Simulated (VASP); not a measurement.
# Mo59S121 (a cell with a defect) in VASP: a series of runs

Mo59S121 (a cell with a defect) is run at these levels: PBE; tasks: single point.

All numbers are computed with VASP 6.6.1; they aren't measurements. Logs are shortened: lines on timing, memory, paths and dates and some standing lists are left out, and cuts for length are marked.

### Step 1. The cell of the first run

The cell holds a defect, 180 atoms: a = 15.612 Å, b = 16.224 Å, c = 12.083 Å, α = 90.00°, β = 90.00°, γ = 90.00°.

### Step 2. Single point, PBE

INCAR reads:

```
SYSTEM = Mo59S121
ALGO = Normal
EDIFF = 1E-6
ENCUT = 400
GGA = PE
GGA_COMPAT = .False.
ISIF = 2
ISMEAR = 0
LASPH = .True.
LCHARG = .False.
LREAL = Auto
LUSENCCL = .False.
LWAVE = .False.
NBANDS = 872
NELM = 120
PREC = Accurate
SIGMA = 0.01
```

KPOINTS reads:

```
k-points
0
Gamma
  1 1 1
  0 0 0
```

POSCAR reads:

```
Mo59S121
1.0
   15.6116446600      0.0000001422      0.0000000000
   -0.0000001477     16.2240970400      0.0000000000
    0.0000000000      0.0000000000     12.0827026900
Mo S
59 121
Direct
   -0.0000811139      0.2225011293      0.2498027692
    0.0995190869      0.0560499753      0.2497990823
   -0.0003665088      0.1111967615      0.7498044313
    0.0996552136      0.2778846664      0.7498097706
   -0.0001601991      0.5558650603      0.2498104786
    0.0998331782      0.3889975517      0.2498080967
[... 172 lines left out ...]
    0.8015460534      0.7797565752      0.1192864990
    0.9002567581      0.9454611236      0.1193419030
```

Potentials or basis: VASP PAW PBE potentials, release 64 (Mo_sv, S).

The run is started by

```console
$ cat potpaw_PBE.64/Mo_sv/POTCAR potpaw_PBE.64/S/POTCAR > POTCAR
$ mpirun -np 1 vasp_gam > vasp.out
```

OUTCAR:

```text
SYSTEM = Mo59S121
   EDIFF = 1E-6
   ENCUT = 400
   GGA = PE
   ISIF = 2
   ISMEAR = 0
   LASPH = .True.
   LREAL = Auto
   NELM = 120
   PREC = Accurate

 ion  position               nearest neighbor table
   1  1.000  0.223  0.250-  66 2.39  62 2.39 164 2.39 160 2.39  67 2.39  63 2.39  53 3.11   2 3.12
                            13 3.12  49 3.12   6 3.12  48 3.12
   2  0.100  0.056  0.250-  62 2.39  66 2.39  86 2.39  90 2.39  79 2.39  83 2.39  14 3.11  49 3.11
                             1 3.12   9 3.12  13 3.12  21 3.12
   3  1.000  0.111  0.750- 162 2.39 158 2.39  65 2.39  61 2.39  60 2.39  64 2.39  50 3.12  15 3.12
                            12 3.12   4 3.12  51 3.12  59 3.12
   4  0.100  0.278  0.750-  88 2.39  84 2.39  64 2.39  69 2.39  60 2.39  73 2.39  15 3.12   7 3.12
                            19 3.12  51 3.12   3 3.12  16 3.12
   5  1.000  0.556  0.250- 172 2.39 168 2.39  71 2.39  75 2.39  70 2.40  74 2.40  52 3.08  17 3.10
                            57 3.12  10 3.12   6 3.13  53 3.13
   6  0.100  0.389  0.250-  74 2.39  70 2.39  98 2.39  94 2.39  67 2.39  63 2.39  17 3.12  53 3.12
                             1 3.12  13 3.12  18 3.12   5 3.13
   7  1.000  0.445  0.750-  72 2.39  68 2.39  73 2.39  69 2.39 166 2.39 170 2.39   8 3.12  51 3.12
                             4 3.12  55 3.12  19 3.12  54 3.12
   8  0.100  0.611  0.750-  68 2.39  72 2.39  77 2.39  81 2.39  92 2.39  96 2.39  19 3.12   7 3.12
                            20 3.12  23 3.12  11 3.12  55 3.12
   9  1.000  0.890  0.250-  79 2.39  83 2.39 176 2.39 180 2.39  78 2.39  82 2.39  21 3.11  56 3.11
                            49 3.12   2 3.12  57 3.12  10 3.12
  10  0.099  0.723  0.250-  78 2.39  82 2.39 106 2.39 102 2.39  71 2.40  75 2.40  22 3.10  57 3.10
                            21 3.12  17 3.12   9 3.12   5 3.12
  11  1.000  0.778  0.750-  81 2.39  77 2.39 174 2.39 178 2.39  80 2.39  76 2.39  55 3.12  59 3.12
                            12 3.12  58 3.12   8 3.12  23 3.12
  12  0.100  0.945  0.750- 100 2.39 104 2.39  80 2.39  76 2.39  65 2.39  61 2.39   3 3.12  15 3.12
                            11 3.12  23 3.12  59 3.12  24 3.12
  13  0.200  0.222  0.250-  91 2.39  87 2.39  63 2.39  67 2.39  86 2.39  90 2.39  25 3.11   1 3.12
                             2 3.12   6 3.12  14 3.12  18 3.13
  14  0.299  0.055  0.250- 103 2.39 107 2.39 114 2.39 110 2.39  86 2.39  90 2.39  33 3.10  25 3.10
                             2 3.11  21 3.12  13 3.12  26 3.13
  15  0.200  0.111  0.750-  85 2.39  89 2.39  84 2.39  88 2.39  65 2.39  61 2.39   4 3.12  27 3.12
                             3 3.12  24 3.12  12 3.12  16 3.12
[... 145 lines left out ...]
 117  0.500  0.389  0.619-  42 2.39  28 2.39  31 2.39
 118  0.400  0.445  0.379-  18 2.39  30 2.39  29 2.40
 119  0.497  0.613  0.378-  29 2.36  34 2.36
 120  0.400  0.556  0.880-  32 2.39  20 2.39  31 2.39
 121  0.500  0.389  0.880-  42 2.39  28 2.39  31 2.39
 122  0.400  0.445  0.121-  18 2.39  30 2.39  29 2.40
 123  0.497  0.613  0.122-  29 2.35  34 2.36
 124  0.400  0.889  0.620-  36 2.39  24 2.39  35 2.39
 125  0.500  0.722  0.619-  32 2.39  35 2.39  46 2.39
 126  0.398  0.779  0.380-  33 2.39  34 2.39  22 2.39
 127  0.499  0.944  0.380-  26 2.39  44 2.39  33 2.39
 128  0.400  0.889  0.880-  36 2.39  24 2.39  35 2.39
 129  0.500  0.722  0.880-  32 2.39  35 2.39  46 2.39
[... 8 lines left out ...]
 138  0.600  0.110  0.119-  37 2.39  38 2.39  26 2.39
 139  0.700  0.276  0.119-  41 2.38  48 2.39  37 2.39
 140  0.638  0.534  0.250- 148 2.28 147 2.28 144 2.28 143 2.28  41 2.59  52 2.59
 141  0.599  0.556  0.620-  32 2.39  43 2.39  42 2.39
 142  0.700  0.389  0.620-  42 2.39  54 2.39  40 2.39
 143  0.597  0.440  0.380- 140 2.28  30 2.39  41 2.41
 144  0.702  0.615  0.380- 140 2.28  45 2.39  52 2.41
 145  0.599  0.556  0.880-  32 2.39  43 2.39  42 2.39
 146  0.700  0.389  0.880-  42 2.39  54 2.39  40 2.39
[... 32 lines left out ...]
 179  0.802  0.780  0.119-  45 2.38  56 2.39  57 2.39
 180  0.900  0.945  0.119-  56 2.39  49 2.39   9 2.39

  LATTYP: Found a simple orthorhombic cell.
 ALAT       =    12.0827026900
 B/A-ratio  =     1.2920656132
 C/A-ratio  =     1.3427539729

  Lattice vectors:

 A1 = (   0.0000000000,   0.0000000000,  12.0827026900)
 A2 = (  15.6116446600,   0.0000001422,   0.0000000000)
 A3 = (  -0.0000001477,  16.2240970400,   0.0000000000)

Analysis of symmetry for initial positions (statically):
=====================================================================
 Subroutine PRICEL returns:
 Original cell was already a primitive cell.

 Routine SETGRP: Setting up the symmetry group for a
 simple orthorhombic supercell.

 Subroutine GETGRP returns: Found  1 space group operations
 (whereof  1 operations were pure point group operations)
 out of a pool of  8 trial point group operations.

The static configuration has the point symmetry C_1 .

Analysis of symmetry for dynamics (positions and initial velocities):
=====================================================================
 Subroutine PRICEL returns:
 Original cell was already a primitive cell.

 Routine SETGRP: Setting up the symmetry group for a
 simple orthorhombic supercell.

 Subroutine GETGRP returns: Found  1 space group operations
 (whereof  1 operations were pure point group operations)
 out of a pool of  8 trial point group operations.

The dynamic configuration has the point symmetry C_1 .

 Subroutine INISYM returns: Found  1 space group operations
 (whereof  1 operations are pure point group operations),
 and found     1 'primitive' translations

----------------------------------------------------------------------------------------

                                     Primitive cell

  volume of cell :    3060.3654

  direct lattice vectors                    reciprocal lattice vectors
    15.611644660  0.000000142  0.000000000     0.064054750  0.000000001 -0.000000000
    -0.000000148 16.224097040  0.000000000    -0.000000001  0.061636712  0.000000000
     0.000000000  0.000000000 12.082702690     0.000000000 -0.000000000  0.082762940

  length of vectors
    15.611644660 16.224097040 12.082702690     0.064054750  0.061636712  0.082762940

  position of ions in fractional coordinates (direct lattice)
     0.999918886  0.222501129  0.249802769
     0.099519087  0.056049975  0.249799082
     0.999633491  0.111196761  0.749804431
     0.099655214  0.277884666  0.749809771
     0.999839801  0.555865060  0.249810479
     0.099833178  0.388997552  0.249808097
[... 103 lines left out ...]
     0.399083802  0.110022922  0.380180540
     0.499060969  0.274898320  0.380350046
   k-points           NKPTS =      1   k-points in BZ     NKDIM =      1   number of bands    NBANDS=    872
   number of dos      NEDOS =    301   number of ions     NIONS =    180
   total plane-waves  NPLWV = 933120
   dimension x,y,z NGX =   108 NGY =  108 NGZ =   80
   dimension x,y,z NGXF=   216 NGYF=  216 NGZF=  160
   ions per type =              59 121
   NGX,Y,Z   is equivalent  to a cutoff of  11.50, 11.07, 11.01 a.u.
   NGXF,Y,Z  is equivalent  to a cutoff of  23.00, 22.13, 22.01 a.u.
 SYSTEM =  Mo59S121
   PREC   = accura    normal or accurate (medium, high low for compatibility)
   ISTART =      0    job   : 0-new  1-cont  2-samecut
   ICHARG =      2    charge: 1-file 2-atom 10-const
   ISPIN  =      1    spin polarized calculation?
   LNONCOLLINEAR =      F non collinear calculations
   LSORBIT =      F    spin-orbit coupling
   LASPH  =      T    aspherical Exc in radial PAW
   ENCUT  =  400.0 eV  29.40 Ry    5.42 a.u.  25.46 26.46 19.70*2*pi/ulx,y,z
   NELM   =    120;   NELMIN=  2; NELMDL= -5     # of ELM steps
   EDIFF  = 0.1E-05   stopping-criterion for ELM
   LREAL  =      T    real-space projection
   EDIFFG = 0.1E-04   stopping-criterion for IOM
   NSW    =      0    number of steps for IOM
   IBRION =     -1    ionic relax: 0-MD 1-quasi-New 2-CG
   NFREE  =      0    steps in history (QN), initial steepest desc. (CG)
   ISIF   =      2    stress and relaxation
   ISYM   =      2    0-nonsym 1-usesym 2-fastsym
   POTIM  = 0.5000    time-step for ionic-motion
   TEBEG  =    0.0;   TEEND  =   0.0 temperature during run
   PSTRESS=    0.0 pullay stress
   NELECT =    1552.0000    total number of electrons
   NUPDOWN=      -1.0000    fix difference up-down
   EMIN   =  10.00;   EMAX   =-10.00  energy-range for DOS
   EFERMI =   0.00;   METHOD = LEGACY
   ISMEAR =     0;   SIGMA  =   0.01  broadening in eV -4-tet -1-fermi 0-gaus
   EFERMI_NEDOS =   21; number of points for ismear=-14 and -15
   IALGO  =     38    algorithm
   IMIX   =      4    mixing-type and parameters
     AMIX     =   0.40;   BMIX     =  1.00
     AMIX_MAG =   1.60;   BMIX_MAG =  1.00
  volume/ion in A,a.u.               =      17.00       114.74
  Fermi-wavevector in a.u.,A,eV,Ry     =   1.305512  2.467061 23.189259  1.704362
  Thomas-Fermi vector in A             =   2.436376
   LORBIT       =      0    0 simple, 1 ext, 2 COOP (PROOUT), +10 PAW based schemes
   GGA     = PE    functional components
   LHFCALC =     F    Hartree Fock is set to
   AEXX    =    0.0000 exact exchange contribution
   IVDW    =     0    specifies the selected vdW correction
   LEPSILON=     F    determine dielectric tensor
   LRPA    =     F    only Hartree local field effects (RPA)
 non-spin polarized calculation
 Gauss-broadening in eV      SIGMA  =   0.01
  energy-cutoff  :      400.00
  volume of cell :     3060.37
 maximum number of plane-waves:     27791
 NGX is ok and might be reduce to   108
   NGX = 51   NGY = 53   NGZ = 39

 number of electron    1552.0000488 magnetization

 Free energy of the ion-electron system (eV)
  ---------------------------------------------------
  ext. energy  EPLUGINS =         0.00000000
  ---------------------------------------------------
  free energy    TOTEN  =     -1289.96893474 eV

  energy without entropy =    -1289.96893474  energy(sigma->0) =    -1289.96893474

 E-fermi :   8.1544     XC(G=0): -11.0994

 val. band max:        8.0045160941   @ k =   0.0000   0.0000   0.0000
 cond. band min:       8.4385469576   @ k =   0.0000   0.0000   0.0000
 fundamental gap:      0.4340308635
 Fermi energy:         8.1544209502

 k-point     1 :       0.0000    0.0000    0.0000
  band No.  band energies     occupation
      1     -53.5715      2.00000
      2     -53.5584      2.00000
      3     -53.4371      2.00000
      4     -53.3830      2.00000
      5     -53.3801      2.00000
      6     -53.3723      2.00000
[... 780 lines left out ...]
    787       9.2120      0.00000
    788       9.3577      0.00000
 [bands above 788 left out]

------------------------ aborting loop because EDIFF is reached ----------------------------------------

  FORCE on cell =-STRESS in cart. coord.  units (eV):
  Direction    XX          YY          ZZ          XY          YZ          ZX
  --------------------------------------------------------------------------------------
  -------------------------------------------------------------------------------------
  Total      134.6862516    133.8144176     90.8098372     -0.8140385      0.0083098     -0.0127388
  in kB       70.5115995     70.0551728     47.5412063     -0.4261694      0.0043504     -0.0066691
  external PRESSURE =      62.7026595 kB  Pullay stress =       0.0000000 kB

 VOLUME and BASIS-vectors are now :
 -----------------------------------------------------------------------------
  energy-cutoff  :      400.00
  volume of cell :     3060.37
      direct lattice vectors                 reciprocal lattice vectors
    15.611644660  0.000000142  0.000000000     0.064054750  0.000000001 -0.000000000
    -0.000000148 16.224097040  0.000000000    -0.000000001  0.061636712  0.000000000
     0.000000000  0.000000000 12.082702690     0.000000000 -0.000000000  0.082762940

 POSITION                                       TOTAL-FORCE (eV/Angst)
 -----------------------------------------------------------------------------------
     15.61038      3.60988      3.01829        -0.000580     -0.000504      0.000792
      1.55366      0.90936      3.01825         0.000836      0.000441     -0.000245
     15.60592      1.80407      9.05966        -0.000364      0.000099     -0.000187
      1.55578      4.50843      9.05973         0.000727      0.000487     -0.000022
     15.60914      9.01841      3.01839        -0.002274      0.000375     -0.000439
      1.55856      6.31113      3.01836         0.001943      0.000110      0.000945
[... 172 lines left out ...]
     12.51345     12.65085      1.44130         0.000813      0.000599      0.012360
     14.05449     15.33925      1.44197         0.000073     -0.000109      0.012045
 -----------------------------------------------------------------------------------
    total drift:                                0.013431     -0.006463     -0.000415

  FREE ENERGIE OF THE ION-ELECTRON SYSTEM (eV)
  ---------------------------------------------------
  free  energy   TOTEN  =     -1289.9689347422 eV

  energy  without entropy=    -1289.9689347422  energy(sigma->0) =    -1289.96893474
```

Run time: 7.1 min. Hardware: 1 × NVIDIA H100 80GB with 1 thread of Intel Xeon Platinum 8481C at 2.70GHz (Sapphire Rapids), shared host; peak memory 2.3 GiB.

What came out:

```yaml
Free_energy: -1289.9689 eV
Pressure: 6.3 GPa
Largest_force: 0.035 eV/Å
```

Caveat: the k points lie up to 0.52 Å⁻¹ apart.

(Continued in part 2 of 2.)
